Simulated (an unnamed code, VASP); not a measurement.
# Cross-check of InSe between VASP and the unnamed code, part 2 of 2

Aim: how closely do two programs agree when they are given the same cell, functional and k mesh? The cell is taken from a series of runs on this material, whose earlier steps may have relaxed, scaled, displaced or heated it; both programs get it as it stands.

VASP 6.6.1 and the unnamed code.

So far: The starting structure; VASP: single point, PBE, spin-orbit coupling.

### Step 3. The unnamed code: single point, PBE, spin-orbit coupling

Level of this step: the unnamed code beside VASP: Kohn-Sham DFT, plane waves, PBE, spin-orbit coupling (unnamed code).

The unnamed code runs on its PAW fully relativistic soft_1 files.

The same cell, functional and mesh now go to the unnamed code, which takes its cutoff from its data sets.

Input file input.yaml:

```yaml
crystal:
  lattice:
    - [4.0283038166, 0.0, 0.0]
    - [-2.0141519083, 3.4886134394, 0.0]
    - [0.0, 0.0, 34.0]
  atoms:
    - { symbol: Se, position: [0.3333333333, 0.6666666667, 0.4208363843] }
    - { symbol: In, position: [0.6666666667, 0.3333333333, 0.4589065086] }
    - { symbol: In, position: [0.6666666667, 0.3333333333, 0.5410934914] }
    - { symbol: Se, position: [0.3333333333, 0.6666666667, 0.5791636157] }
  periodic: [true, true, false]
kpoints:
  mp_grid: { grid: [6, 6, 1] }
  band_path:
    path:
      - [0, 0, 0]
      - [0.5, 0, 0]
      - [0.3333333333333, 0.3333333333333, 0]
      - [0, 0, 0]
    npoints: 10
hamiltonian:
  xc: pbe
  pseudopotentials: { kind: paw_fr, paw: { folder: "./paw" } }
scf:
  occupations: { method: fixed }
  n_extra_bands: 10
magnetization:
  noncollinear: true
  spin_orbit: true
output:
  eigenvalues: true
  forces: true
  stress: true
  write_density: true
  write_potential: true
  elf: true
  volumetric_format: npy
```

Started as:

```sh
dft run input.yaml --threads 3 --pin off --max-ram 92160MiB --backend cuda --events-out ev --progress --plain --runs-dir out --devices 1 --max-vram 13GiB
```

Numbers of over 12 decimals in the logs are rounded to 6 here.

Output:

```text
scf.n_extra_bands = 10 over 58 filled bands (N_el = 58.0): the run solves 68 bands
GPUs: using 1 of 1 available (devices: 1).
Engine: dft, x86_64-unknown-linux-gnu
Pseudopotentials: kind: paw_fr
Pseudopotential: Se, paw, valence charge 16, recommended cutoff 420 eV (normal), <dir>
Pseudopotential: In, paw, valence charge 13, recommended cutoff 420 eV (normal), <dir>
Functional definition: PBE
  parameter kappa = 0.804
  parameter beta = 0.066725
  exchange = pbe_x(kappa = kappa, mu = beta*pi^2/3)
  correlation = pbe_c(beta = beta)
non-collinear run that drives no moment, with spin-orbit: no starting moment large enough to seed its density (crystal.atoms[].spin), no starting occupations that ask for one, no magnetisation constraint and no magnetic field, so the semilocal B_xc is pinned to zero
device memory: the entry about to start is reckoned to put 7.3 GiB on a device that reports 55.0 GiB free (of which the cap on the GPU budget leaves the run 13.0 GiB)
GPU FFT provider: cuFFT
GPU libraries: cuBLAS 13.8.2, cuFFT 12.4.0, cuSOLVER 12.3.4
Crystal: 4 atoms, lattice volume = 477.809 Å³
Basis set: ecut = 420 eV, 9353 PW (Γ), exchange–correlation on 54×54×480 points (8 copies of the dense FFT grid, shifted against one another)
Bands: 68, of which v1, the nominal top of the filled ones, is band 58 counted from 1 (57 counted from 0)
Symmetry: 12 space group operations + 12 with time reversal
Magnetic group: BNS 187.210 (UNI 1440), of the structure as read, at distance tolerance 7.8e-5 Å
k-points: 7 of 36 (time reversal used)
Projection manifold: j_resolved (fully-relativistic pseudo-atomic orbitals)
Non-local potential: Se, projectors of the file, resolved by j, l = 0: 2, l = 1: 4, l = 2: 6, l = 3: 2
Non-local potential: In, projectors of the file, resolved by j, l = 0: 2, l = 1: 4, l = 2: 4, l = 3: 2
PAW form: soft (Blöchl's): semilocal exchange-correlation on the pseudo side does not see the compensation charge
PAW one-centre angular grid: Se, 590 points (default); XC on 96 Gauss nodes
PAW one-centre angular grid: In, 590 points (default); XC on 64 Gauss nodes
Initial density: superposition of atomic densities (neutral atoms: chi_scale 0, normalization atom)
Initial wavefunctions: pseudopotential atomic-orbital guess
GPU buffer pool allocated for 174960 grid points (all kernels)
GPU transforms: local potential and band sums: pruned to the plane-wave sphere, on 27×27×225
Functional: x = pbe(κ = 0.804, μ = 0.219515), c = pbe(β = 0.066725)
SCF iter   1: F=—  HF=-22140.703410 eV  |F-HF|=—  |Δ(HF+E_count)|=         —  Δρ=1.46e-2  dr2=1.98e0  dr2_m=0.00e0 (ungated)  ethr=3.10e-3  |M|=0.00e0 ∫|m|=0.00e0 μB  |m|>n=0.0e0 m-floor=0.0e0 τ_xc=0.0e0  β_m=0.30  ⟨swp⟩=7.0  Hψ=2384  notcnv=0  defer=42
preconditioner: auto → Resta (q_TF=auto, 1.920 Å⁻¹)  ε∞=1.6  [insulator: Δε(μ)=1.694 eV  Ē_g=13.217 eV  n_scr=62 (ndim 8)  ℏωp=10.5 eV  f_vac=0.731  ε∞_Penn≈1.6  vacuum switching on, ρ_ref=1.3e-2 e/Å³]
spin=Noncollinear: Resta preconditioning applied to the charge; magnetization (m_x, m_y, m_z) channels mix plain (no charge-response kernel on spin).
SCF iter   2: F=—  HF=-22140.291301 eV  |F-HF|=—  |Δ(HF+E_count)|=   4.12e-1  Δρ=8.68e-3  dr2=4.14e-1  dr2_m=0.00e0 (ungated)  ethr=3.10e-3  |M|=0.00e0 ∫|m|=0.00e0 μB  |m|>n=0.0e0 m-floor=0.0e0 τ_xc=0.0e0  β_m=0.39  ⟨swp⟩=2.9  Hψ=613  notcnv=0  defer=42
SCF iter   3: F=—  HF=-22140.246589 eV  |F-HF|=—  |Δ(HF+E_count)|=   4.47e-2  Δρ=4.81e-3  dr2=8.56e-2  dr2_m=0.00e0 (ungated)  ethr=7.14e-4  |M|=0.00e0 ∫|m|=0.00e0 μB  |m|>n=0.0e0 m-floor=0.0e0 τ_xc=0.0e0  β_m=0.46  ⟨swp⟩=3.3  Hψ=797  notcnv=0  defer=42
SCF iter   4: F=—  HF=-22140.244179 eV  |F-HF|=—  |Δ(HF+E_count)|=   2.41e-3  Δρ=1.65e-3  dr2=8.81e-3  dr2_m=0.00e0 (ungated)  ethr=1.48e-4  |M|=0.00e0 ∫|m|=0.00e0 μB  |m|>n=0.0e0 m-floor=0.0e0 τ_xc=0.0e0  β_m=0.55  ⟨swp⟩=3.3  Hψ=711  notcnv=0  defer=42
SCF iter   5: F=—  HF=-22140.246213 eV  |F-HF|=—  |Δ(HF+E_count)|=   2.03e-3  Δρ=2.52e-4  dr2=2.27e-4  dr2_m=0.00e0 (ungated)  ethr=1.52e-5  |M|=0.00e0 ∫|m|=0.00e0 μB  |m|>n=0.0e0 m-floor=0.0e0 τ_xc=0.0e0  β_m=0.73  ⟨swp⟩=3.6  Hψ=874  notcnv=0  defer=42
SCF iter   6: F=—  HF=-22140.246086 eV  |F-HF|=—  |Δ(HF+E_count)|=   1.27e-4  Δρ=7.31e-5  dr2=5.61e-5  dr2_m=0.00e0 (ungated)  ethr=3.91e-7  |M|=0.00e0 ∫|m|=0.00e0 μB  |m|>n=0.0e0 m-floor=0.0e0 τ_xc=0.0e0  β_m=0.73  ⟨swp⟩=3.0  Hψ=1024  notcnv=0  defer=42
SCF iter   7: F=—  HF=-22140.246280 eV  |F-HF|=—  |Δ(HF+E_count)|=   1.94e-4  Δρ=1.85e-5  dr2=1.83e-6  dr2_m=0.00e0 (ungated)  ethr=9.68e-8  |M|=0.00e0 ∫|m|=0.00e0 μB  |m|>n=0.0e0 m-floor=0.0e0 τ_xc=0.0e0  β_m=0.79  ⟨swp⟩=2.7  Hψ=934  notcnv=0  defer=42
SCF iter   8: F=—  HF=-22140.246282 eV  |F-HF|=—  |Δ(HF+E_count)|=   2.21e-6  Δρ=5.83e-6  dr2=3.86e-7  dr2_m=0.00e0 (ungated)  ethr=3.15e-9  |M|=0.00e0 ∫|m|=0.00e0 μB  |m|>n=0.0e0 m-floor=0.0e0 τ_xc=0.0e0  β_m=0.84  ⟨swp⟩=3.9  Hψ=1139  notcnv=0  defer=42
SCF iter   9: F=-22140.246282 eV  HF=-22140.246282 eV  |F-HF|=5.69e-9  |Δ(HF+E_count)|=   5.93e-8  Δρ=9.57e-7  dr2=5.40e-9  dr2_m=0.00e0 (ungated)  ethr=1.72e-10  |M|=0.00e0 ∫|m|=0.00e0 μB  |m|>n=0.0e0 m-floor=0.0e0 τ_xc=0.0e0  ⟨swp⟩=30.9  Hψ=6106  notcnv=0
SCF 1 converged in 9 iterations: F = -22140.246282 eV  dr2 = 5.40e-9
  greatest PAW one-centre occupation: 0.999 electrons in one spin orbital (limit 2), on the Se atom at site 3 (counted from 0), in its partial waves of l = 2
device memory: the entry about to start is reckoned to put 5.2 GiB on a device that reports 56.6 GiB free (of which the cap on the GPU budget leaves the run 13.0 GiB)
NSCF: frozen V_eff on 31 k-points
SCF converged after 9 iterations
Magnetization: |M| = 0.0000 μB,  M = (+0.0000, +0.0000, +0.0000) μB
Absolute magnetization: 0.0000 μB (∫|m|)
  site 0: m = (+0.0000, +0.0000, +0.0000) μB, |m| = 0.0000 μB  (R = 1.10 Å)
  site 1: m = (+0.0000, +0.0000, +0.0000) μB, |m| = 0.0000 μB  (R = 1.10 Å)
  site 2: m = (+0.0000, +0.0000, +0.0000) μB, |m| = 0.0000 μB  (R = 1.10 Å)
  site 3: m = (+0.0000, +0.0000, +0.0000) μB, |m| = 0.0000 μB  (R = 1.10 Å)
Free energy (F): -22140.246282 eV
Harris-Foulkes:  -22140.246282 eV  (|F-HF|=5.69e-9)
Internal energy: -22140.246282 eV  (E = F + TS)
E sigma→0 (E₀):  -22140.246282 eV
Fermi energy:    -5.963387 eV
--- Per-component energies (eV) ---
  E_band       = -1633.821576
  E_kinetic    = 657.256708
  E_local      = -136197.790382  (includes V_loc(G=0)·N_el)
  E_nonlocal   = -53.094263
  E_hartree    = 67625.481521
  E_xc         = -455.137051
  E_vxc        = -358.175645  (∫ρ·V_xc dr)
  E_paw        = -12684.958076  (= ΣΔE_a)
  E_vpaw       = -932.987696  (= ΣTr[D̂ρ^β])
  E_aug_tail   = -0.000459  (compensation charges beyond the density's cutoff)
  E_ewald      = 58967.995719
  E_smearing   = -0.000000  (= −TS)
  E_closure    = -0.000000  (closes the sum)
  Σ components = -22140.246282   (vs F -22140.246282, Δ=0.00e0)
--- Forces (eV/Å), atoms counted from 1 ---
  atom   1  Se     0.00000000    -0.00000000    -0.06979014
  atom   2  In     0.00000000     0.00000000    -0.05511241
  atom   3  In     0.00000000     0.00000000     0.05511241
  atom   4  Se     0.00000000    -0.00000000     0.06979014
  max |Σ_I F_I| component: 3.48e-17 eV/Å
--- 2D stress c σ (N/m, compression-positive) ---
        1.078418      -0.000000       0.000000
        0.000000       1.078418       0.000000
        0.000000       0.000000       0.000000
  P = ½ c Tr σ = 1.0784 N/m
--- Band table (eV; the first three rows and the last of 7) ---
  k-point 0: bands = [... 54 lower, -6.2196, -6.2196, -5.9911, -5.9911, -4.3572, -4.3572, -3.1554, -3.1554, ... 6 higher]
  k-point 1: bands = [... 54 lower, -6.6426, -6.6426, -5.9634, -5.9634, -3.4432, -3.4432, -2.4933, -2.4933, ... 6 higher]
  k-point 2: bands = [... 54 lower, -7.1095, -7.1095, -6.3113, -6.3113, -3.4755, -3.4755, -3.3390, -3.3390, ... 6 higher]
  k-point 6: bands = [... 54 lower, -7.2769, -7.2205, -7.1007, -7.0072, -3.4197, -3.3960, -2.9465, -2.8095, ... 6 higher]
  ° read free of the cell's end (the report's vacuum.weakly_bound_levels)
```

The job ended after 23 s (1 × NVIDIA H100 80GB HBM3 (shared by up to 6 runs) with 3 threads of AMD EPYC 7R13 (Zen 3), shared host; peak memory 1.9 GiB).

The column dr2 measures how far the density is from self-consistency, as an energy; F and HF (Harris–Foulkes) agree once it is small.

### Step 4. Differences

Known differences besides the potentials themselves: spin-orbit coupling enters by fully relativistic files in the unnamed code and inside the spheres in VASP; fixed occupations in the unnamed code, narrow Gaussian smearing in VASP; the unnamed code cuts the interaction across the vacuum, VASP repeats the sheet with a dipole correction (LDIPOL); the data sets hold 58 valence electrons in the unnamed code (on its PAW fully relativistic soft_1 files) and 38 in VASP; the cutoff is 420 eV in the unnamed code and 400 eV in VASP. Total energies have different zeros and are not compared.

Compared:

```
              quantity  unnamed  VASP  difference
gap on the k mesh (eV)   1.606  1.594      +0.012
```

Forces (eV/Å; atoms numbered as in POSCAR):

```
atom       unnamed x, y, z          VASP x, y, z
 Se1  0.000, 0.000, -0.070  0.000, 0.000, -0.088
 Se2   0.000, 0.000, 0.070   0.000, 0.000, 0.088
 In3  0.000, 0.000, -0.055  0.000, 0.000, -0.041
 In4   0.000, 0.000, 0.055   0.000, 0.000, 0.041
```

The forces differ by 9.7 meV/Å r.m.s., which is 24.3 % of the r.m.s. force of 0.040 eV/Å (both taken over all components). A gap on the mesh is an upper bound, since the band edges may lie between its points. Where the cell holds vacuum, a pressure given here is an average over it and none of the material.

### Step 5. Summary of results

```json
{
  "r.m.s. force difference (single point, PBE, spin-orbit coupling)": "9.7 meV/Å"
}
```

**Reading.** The r.m.s. force difference is 9.7 meV/Å (single point, PBE, spin-orbit coupling), within the 12 meV/Å picked in this series as the mark of a large difference. The data sets hold unlike numbers of valence electrons (58 in the unnamed code and 38 in VASP), so part of the differences may come from the potentials. Such differences can come from data sets, numerical settings and the points named under the comparisons, not from the functional's error against experiment.

[Lines on the potential files, build, host, timing and source positions are cut from VASP's logs without a mark.]

[Logs are printed without paths, hosts, clocks, repeated set-up lines and the standing remarks that a program may print on its own settings, such as how far it seeks lower states.]

[Hosts, paths, dates, database ids (printed as entryN), source tags and the programs' standing remarks are cut or masked in the printed files.]

[VASP runs that did not converge can be left out without a line of their own.]
